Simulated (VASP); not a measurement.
# MnCO3 (R-3c) in VASP: single point with PBEsol+U

Aim: the single point of MnCO3 with PBEsol+U.

All numbers are computed with VASP 6.6.1; they aren't measurements. Logs are shortened: lines on timing, memory, paths and dates and some standing lists are left out, and cuts for length are marked.

### Step 1. The cell of the first run

It takes space group R-3c (No. 167, trigonal). Conventional cell: a = 4.842 Å, b = 4.842 Å, c = 15.866 Å, α = 90.00°, β = 90.00°, γ = 120.00°. Within 2.9 Å of Mn (site symmetry -3) lie 6 O at 2.22 Å. C (site symmetry 32) has 3 O at 1.31 Å within 1.7 Å. Within 1.7 Å of O (site symmetry 2) lie 1 C at 1.31 Å.

### Step 2. Single point, PBEsol+U, collinear spin, ferromagnetic start

File INCAR:

```
SYSTEM = MnCO3
PREC     = Accurate       ! precision mode
ENCUT    = 520            ! plane-wave cutoff, eV
EDIFF    = 1E-7           ! SCF threshold, eV
ISMEAR   = -1             ! smearing method
SIGMA    = 0.1            ! smearing width, eV
LREAL    = .False.        ! projectors in reciprocal space
LASPH    = .True.         ! aspherical terms in the spheres
NELM     = 150            ! most SCF steps
ALGO     = Normal         ! electronic algorithm
ISIF     = 2              ! what is computed and relaxed
LWAVE    = .False.        ! write WAVECAR
LCHARG   = .False.        ! write CHGCAR
ISPIN    = 2              ! spin polarisation
MAGMOM   = 4.68 4.68 0.02 0.02 0.04 0.04 0.04 0.04 0.04 0.04 ! initial moments
LORBIT   = 11             ! projections on sites
LMAXMIX  = 4              ! l up to which the mixer works
LDAU     = .True.         ! DFT+U
LDAUTYPE = 2            
LDAUL    = 2 -1 -1        ! shell
LDAUU    = 1.1 0 0        ! U, eV
LDAUJ    = 0 0 0        
LDAUPRINT= 1            
GGA      = PS             ! functional
NBANDS   = 50             ! bands
```

File KPOINTS:

```
Automatic mesh
0
Gamma
  5 5 5
  0 0 0
```

File POSCAR:

```
MnCO3
1.0
    2.4209912300      1.3977622300      5.2887700100
   -2.4209912300      1.3977622300      5.2887700100
    0.0000000000     -2.7955244600      5.2887700100
Mn C O
2 2 6
Direct
    0.0000000000      0.0000000000      0.0000000000
    0.5000000000      0.5000000000      0.5000000000
    0.2500000000      0.2500000000      0.2500000000
    0.7500000000      0.7500000000      0.7500000000
    0.5197500000      0.9802500000      0.2500000000
    0.2500000000      0.5197500000      0.9802500000
    0.9802500000      0.2500000000      0.5197500000
    0.4802500000      0.0197500000      0.7500000000
    0.7500000000      0.4802500000      0.0197500000
    0.0197500000      0.7500000000      0.4802500000
```

Potentials or basis: VASP PAW PBE potentials, release 64 (Mn_pv, C, O).

On the command line:

```
> cat potpaw_PBE.64/Mn_pv/POTCAR potpaw_PBE.64/C/POTCAR potpaw_PBE.64/O/POTCAR > POTCAR
> mpirun -np 1 vasp_std > vasp.out
```

OUTCAR:

```text
SYSTEM = MnCO3
   PREC = Accurate
   ENCUT = 520
   EDIFF = 1E-7
   ISMEAR = -1
   LREAL = .False.
   LASPH = .True.
   NELM = 150
   ISIF = 2
   ISPIN = 2
   LORBIT = 11
   GGA = PS

 ion  position               nearest neighbor table
   1  0.000  0.000  0.000-   6 2.22   9 2.22   8 2.22   5 2.22   7 2.22  10 2.22
   2  0.500  0.500  0.500-   7 2.22  10 2.22   8 2.22   5 2.22   9 2.22   6 2.22
   3  0.250  0.250  0.250-   5 1.31   6 1.31   7 1.31
   4  0.750  0.750  0.750-   8 1.31   9 1.31  10 1.31
   5  0.520  0.980  0.250-   3 1.31   2 2.22   1 2.22
   6  0.250  0.520  0.980-   3 1.31   1 2.22   2 2.22
   7  0.980  0.250  0.520-   3 1.31   2 2.22   1 2.22
   8  0.480  0.020  0.750-   4 1.31   2 2.22   1 2.22
   9  0.750  0.480  0.020-   4 1.31   1 2.22   2 2.22
  10  0.020  0.750  0.480-   4 1.31   2 2.22   1 2.22

  LATTYP: Found a trigonal (rhomboedric) cell.
 ALAT       =     5.9821422589
 COS(alpha) =     0.6724301617

  Lattice vectors:

 A1 = (   2.4209912300,   1.3977622300,   5.2887700100)
 A2 = (  -2.4209912300,   1.3977622300,   5.2887700100)
 A3 = (   0.0000000000,  -2.7955244600,   5.2887700100)

Analysis of symmetry for initial positions (statically):
=====================================================================
 Subroutine PRICEL returns:
 Original cell was already a primitive cell.

 Routine SETGRP: Setting up the symmetry group for a
 trigonal (rhombohedral) supercell.

 Subroutine GETGRP returns: Found 12 space group operations
 (whereof  6 operations were pure point group operations)
 out of a pool of 12 trial point group operations.

The static configuration has the point symmetry S_6 .
 The point group associated with its full space group is D_3d.

Analysis of symmetry for dynamics (positions and initial velocities):
=====================================================================
 Subroutine PRICEL returns:
 Original cell was already a primitive cell.

 Routine SETGRP: Setting up the symmetry group for a
 trigonal (rhombohedral) supercell.

 Subroutine GETGRP returns: Found 12 space group operations
 (whereof  6 operations were pure point group operations)
 out of a pool of 12 trial point group operations.

The dynamic configuration has the point symmetry S_6 .
 The point group associated with its full space group is D_3d.

Analysis of structural, dynamic, and magnetic symmetry:
=====================================================================
 Subroutine PRICEL returns:
 Original cell was already a primitive cell.

 Routine SETGRP: Setting up the symmetry group for a
 trigonal (rhombohedral) supercell.

 Subroutine GETGRP returns: Found 12 space group operations
 (whereof  6 operations were pure point group operations)
 out of a pool of 12 trial point group operations.

The overall configuration has the point symmetry S_6 .
 The point group associated with its full space group is D_3d.

 Subroutine INISYM returns: Found 12 space group operations
 (whereof  6 operations are pure point group operations),
 and found     1 'primitive' translations

----------------------------------------------------------------------------------------

[... 174 lines left out ...]
  o =  0.9319  v =  0.6747 -0.5358 -0.0008 -0.0006  0.5076  0.0000  0.0000  0.0000  0.0000  0.0000      0.0000  0.0000  0.0000  0.0000  0.0000  0.0000  0.0000  0.0000  0.0000  0.0000
  o =  0.9330  v = -0.0000  0.0004 -1.0000 -0.0006 -0.0011  0.0000  0.0000  0.0000  0.0000  0.0000      0.0000  0.0000  0.0000  0.0000  0.0000  0.0000  0.0000  0.0000  0.0000  0.0000
  o =  0.9662  v =  0.3226  0.0000 -0.0000  0.8443 -0.4278  0.0000  0.0000  0.0000  0.0000  0.0000      0.0000  0.0000  0.0000  0.0000  0.0000  0.0000  0.0000  0.0000  0.0000  0.0000
  o =  0.9662  v = -0.4278 -0.8444 -0.0000  0.0000 -0.3226  0.0000  0.0000  0.0000  0.0000  0.0000      0.0000  0.0000  0.0000  0.0000  0.0000  0.0000  0.0000  0.0000  0.0000  0.0000

atom =   2  type =  1  l = 2

 onsite density matrix

spin component  1

  0.9417 -0.0124 -0.0000  0.0093  0.0000
 -0.0124  0.9563  0.0000 -0.0000  0.0093
 -0.0000  0.0000  0.9330  0.0000  0.0000
  0.0093 -0.0000  0.0000  0.9563  0.0124
  0.0000  0.0093  0.0000  0.0124  0.9417

spin component  2

  0.0327 -0.0238  0.0000  0.0199 -0.0000
 -0.0238  0.0577  0.0000  0.0000  0.0199
  0.0000  0.0000  0.0181  0.0000  0.0000
  0.0199  0.0000  0.0000  0.0577  0.0238
 -0.0000  0.0199  0.0000  0.0238  0.0327

 occupancies and eigenvectors

  o =  0.0118  v =  0.0000  0.0000  0.0000  0.0000  0.0000 -0.5304  0.0000  0.0000  0.5600 -0.6365      0.0000  0.0000  0.0000  0.0000  0.0000  0.0000  0.0000  0.0000  0.0000  0.0000
  o =  0.0118  v =  0.0000  0.0000  0.0000  0.0000  0.0000 -0.6365 -0.5600 -0.0000  0.0000  0.5304      0.0000  0.0000  0.0000  0.0000  0.0000  0.0000  0.0000  0.0000  0.0000  0.0000
  o =  0.0181  v =  0.0000  0.0000  0.0000  0.0000  0.0000  0.0000  0.0000 -1.0000  0.0000 -0.0000      0.0000  0.0000  0.0000  0.0000  0.0000  0.0000  0.0000  0.0000  0.0000  0.0000
  o =  0.0786  v =  0.0000  0.0000  0.0000  0.0000  0.0000  0.3585 -0.0000  0.0000  0.8285  0.4302      0.0000  0.0000  0.0000  0.0000  0.0000  0.0000  0.0000  0.0000  0.0000  0.0000
  o =  0.0786  v =  0.0000  0.0000  0.0000  0.0000  0.0000 -0.4302  0.8285  0.0000  0.0000  0.3585      0.0000  0.0000  0.0000  0.0000  0.0000  0.0000  0.0000  0.0000  0.0000  0.0000
  o =  0.9319  v =  0.5076 -0.0006 -0.0010 -0.5358  0.6747  0.0000  0.0000  0.0000  0.0000  0.0000      0.0000  0.0000  0.0000  0.0000  0.0000  0.0000  0.0000  0.0000  0.0000  0.0000
  o =  0.9319  v =  0.6747  0.5358  0.0008 -0.0006 -0.5076  0.0000  0.0000  0.0000  0.0000  0.0000      0.0000  0.0000  0.0000  0.0000  0.0000  0.0000  0.0000  0.0000  0.0000  0.0000
  o =  0.9330  v =  0.0000  0.0004 -1.0000  0.0006 -0.0011  0.0000  0.0000  0.0000  0.0000  0.0000      0.0000  0.0000  0.0000  0.0000  0.0000  0.0000  0.0000  0.0000  0.0000  0.0000
  o =  0.9662  v =  0.3226 -0.0000  0.0000  0.8443  0.4278  0.0000  0.0000  0.0000  0.0000  0.0000      0.0000  0.0000  0.0000  0.0000  0.0000  0.0000  0.0000  0.0000  0.0000  0.0000
  o =  0.9662  v = -0.4278  0.8444  0.0000  0.0000  0.3226  0.0000  0.0000  0.0000  0.0000  0.0000      0.0000  0.0000  0.0000  0.0000  0.0000  0.0000  0.0000  0.0000  0.0000  0.0000

 number of electron      70.0000001 magnetization      10.0000058

 Free energy of the ion-electron system (eV)
  ---------------------------------------------------
  ext. energy  EPLUGINS =         0.00000000
  ---------------------------------------------------
  free energy    TOTEN  =       -83.47507210 eV

  energy without entropy =      -83.47506883  energy(sigma->0) =      -83.47507047

 E-fermi :   4.9243     XC(G=0): -10.6862

 val. band max:        3.6569063559   @ k =   0.4000   0.4000   0.0000
 cond. band min:       6.2054508741   @ k =   0.4000   0.4000   0.0000
 fundamental gap:      2.5485445182
 Fermi energy:         4.9242944223

 spin component 1

 k-point     1 :       0.0000    0.0000    0.0000
  band No.  band energies     occupation
      1     -45.8040      1.00000
      2     -45.8040      1.00000
      3     -45.8022      1.00000
      4     -45.8021      1.00000
      5     -45.7468      1.00000
      6     -45.7430      1.00000
[... 939 lines left out ...]
     46      12.2348      0.00000
     47      12.4305      0.00000
 Fermi energy:         4.9242944223

 spin component 2

 k-point     1 :       0.0000    0.0000    0.0000
  band No.  band energies     occupation
      1     -40.9214      1.00000
      2     -40.9213      1.00000
      3     -40.9186      1.00000
      4     -40.9186      1.00000
      5     -40.8622      1.00000
      6     -40.8563      1.00000
[... 939 lines left out ...]
     46      13.1001      0.00000
     47      13.3011      0.00000
 [bands above 47 left out]

------------------------ aborting loop because EDIFF is reached ----------------------------------------

  FORCE on cell =-STRESS in cart. coord.  units (eV):
  Direction    XX          YY          ZZ          XY          YZ          ZX
  --------------------------------------------------------------------------------------
  -------------------------------------------------------------------------------------
  Total       -5.2090724     -5.2090895     -3.0921321     -0.0000000      0.0000000      0.0000000
  in kB      -77.7210267    -77.7212816    -46.1356006     -0.0000000      0.0000000      0.0000000
  external PRESSURE =     -67.1926363 kB  Pullay stress =       0.0000000 kB

 VOLUME and BASIS-vectors are now :
 -----------------------------------------------------------------------------
  energy-cutoff  :      520.00
  volume of cell :      107.38
      direct lattice vectors                 reciprocal lattice vectors
     2.420991230  1.397762230  5.288770010     0.206526977  0.119238210  0.063026627
    -2.420991230  1.397762230  5.288770010    -0.206526977  0.119238210  0.063026627
     0.000000000 -2.795524460  5.288770010     0.000000000 -0.238476421  0.063026627

 POSITION                                       TOTAL-FORCE (eV/Angst)
 -----------------------------------------------------------------------------------
      0.00000      0.00000      0.00000         0.000000     -0.000000      0.000000
      0.00000      0.00000      7.93316         0.000000     -0.000000      0.000000
      0.00000      0.00000      3.96658         0.000000     -0.000000      0.000000
      0.00000      0.00000     11.89973         0.000000     -0.000000      0.000000
     -1.11487      1.39776      9.25535        -0.416949     -0.000000     -0.000000
     -0.65306     -1.66439      9.25535         0.208474     -0.361089      0.000000
      1.76793      0.26662      9.25535         0.208474      0.361089      0.000000
      1.11487     -1.39776      6.61096         0.416949     -0.000000     -0.000000
      0.65306      1.66439      6.61096        -0.208474      0.361089      0.000000
     -1.76793     -0.26662      6.61096        -0.208474     -0.361089      0.000000
 -----------------------------------------------------------------------------------
    total drift:                               -0.000000      0.000000     -0.000000

  FREE ENERGIE OF THE ION-ELECTRON SYSTEM (eV)
  ---------------------------------------------------
  free  energy   TOTEN  =       -83.4750721019 eV

  energy  without entropy=      -83.4750688315  energy(sigma->0) =      -83.47507047

 total charge

# of ion       s       p       d       tot
------------------------------------------
    1        0.173   6.145   4.910  11.228
    2        0.173   6.145   4.910  11.228
    3        0.840   1.666   0.000   2.505
    4        0.840   1.666   0.000   2.505
    5        1.558   3.562   0.000   5.120
    6        1.558   3.562   0.000   5.120
    7        1.558   3.562   0.000   5.120
    8        1.558   3.562   0.000   5.120
    9        1.558   3.562   0.000   5.120
   10        1.558   3.562   0.000   5.120
--------------------------------------------------
tot         11.371  36.994   9.821  58.185

 magnetization (x)

# of ion       s       p       d       tot
------------------------------------------
    1        0.024   0.022   4.521   4.567
    2        0.024   0.022   4.521   4.567
    3        0.004   0.024   0.000   0.028
    4        0.004   0.024   0.000   0.028
    5        0.008   0.038   0.000   0.045
    6        0.008   0.038   0.000   0.045
    7        0.008   0.038   0.000   0.045
    8        0.008   0.038   0.000   0.045
    9        0.008   0.038   0.000   0.045
   10        0.008   0.038   0.000   0.045
--------------------------------------------------
tot          0.101   0.318   9.043   9.462
```

Run time: 5.2 min. Hardware: 1 thread of Intel Xeon Platinum 8559C (Emerald Rapids), shared host; peak memory 0.48 GiB.

What came out:

| Quantity | Value |
| --- | --- |
| Free energy | -83.4751 eV |
| Pressure | -6.7 GPa |
| Largest force | 0.417 eV/Å |
| Band gap on the k mesh | 2.55 eV, direct |
| Net moment | 10.00 μB per cell |
| Site moments | Mn +4.57; C +0.03; O +0.04 μB |
| Valence electrons inside the program's atomic spheres | Mn 11.23; C 2.50; O 5.12 |

Forces on the atoms (eV/Å):
```
Mn   0.000  0.000  0.000
Mn   0.000  0.000  0.000
C    0.000  0.000  0.000
C    0.000  0.000  0.000
O   -0.417  0.000  0.000
O    0.208 -0.361  0.000
O    0.208  0.361  0.000
O    0.417  0.000  0.000
O   -0.208  0.361  0.000
O   -0.208 -0.361  0.000
```

Stress tensor (GPa, compression positive):
```
-7.77  0.00  0.00
 0.00 -7.77  0.00
 0.00  0.00 -4.61
```

Levels at points of the mesh, in eV from the valence-band top:
Spin up:
```csv
k point,band 36,band 37,band 38,band 39,band 40,band 41,band 42,band 43,band 44,band 45
"(0.00, 0.00, 0.00)",-1.69,-1.14,-1.14,-0.03,-0.03,2.90,3.50,3.63,7.47,8.86
```
Spin down:
| k point | band 26 | band 27 | band 28 | band 29 | band 30 | band 31 | band 32 | band 33 | band 34 | band 35 |
| --- | --- | --- | --- | --- | --- | --- | --- | --- | --- | --- |
| (0.00, 0.00, 0.00) | -3.31 | -3.07 | -2.36 | -2.27 | -2.27 | 2.90 | 3.00 | 3.00 | 3.07 | 3.16 |

Eigenvalues of the final occupation matrices:
| site | spin | trace | eigenvalues |
| --- | --- | --- | --- |
| site 1 d | 1 | 4.73 | 0.93 0.93 0.93 0.97 0.97 |
| site 1 d | 2 | 0.20 | 0.01 0.01 0.02 0.08 0.08 |
| site 2 d | 1 | 4.73 | 0.93 0.93 0.93 0.97 0.97 |
| site 2 d | 2 | 0.20 | 0.01 0.01 0.02 0.08 0.08 |

Caveat: the PAW data sets were made with another functional, which shifts forces and pressure a little; only a ferromagnetic start was run, and an antiferromagnetic order may lie lower in energy.
